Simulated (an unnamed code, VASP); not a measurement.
One calculation of TlF, two programs

```
Tl F
1.0
    -1.95268    1.95268    2.76678
     1.95268   -1.95268    2.76678
     1.95268    1.95268   -2.76678
Tl F
1 1
Direct
  0.00000 0.00000 0.00000
  0.50000 0.50000 0.00000
```

Alike in both runs: functional PBEsol; k mesh 10 × 10 × 10; occupations gaussian, width 0.02 eV; no spin polarisation.

The unnamed code relaxed the structure, and its values are those at the end. VASP's run is a single point on that final structure, the one shown.

```csv
,VASP,unnamed code
version,VASP 6.6.1,unnamed code
potentials or method,"VASP PAW PBE potentials, release 64 (Tl_d, F)","scalar-relativistic, plane waves, PAW"
plane-wave cutoff (eV),520,420
valence electrons in the cell,20,20
```

```csv
,VASP,unnamed code,unnamed code less VASP
gap on the k mesh at the Fermi level (eV),1.84,1.84,+0.001
least direct gap on the mesh (eV),1.84,1.84,+0.001
pressure (GPa),-0.2,0.0,+0.21
```

The functional is the same, so the differences come from potentials, cutoffs and numerics.

Caveats: the PAW data sets were made with another functional, which shifts forces and pressure a little (VASP); spin-orbit coupling is left out, which as a rule narrows the gap of such compounds by several tenths of an eV. A k mesh can miss the band edges.

How long it took:

- unnamed code: 16 s of wall time on 2 threads of an Arm Neoverse V1, started by `dft run input.yaml --threads 2 --pin off --max-ram 4096MiB --backend cpu --events-out ev --progress --plain --runs-dir out`.

Each time is that of a single run on a shared host, so it is rough. The unnamed code's time covers its whole relaxation, of 8 steps. The unnamed code was a development build. These times show the scale of the cost.
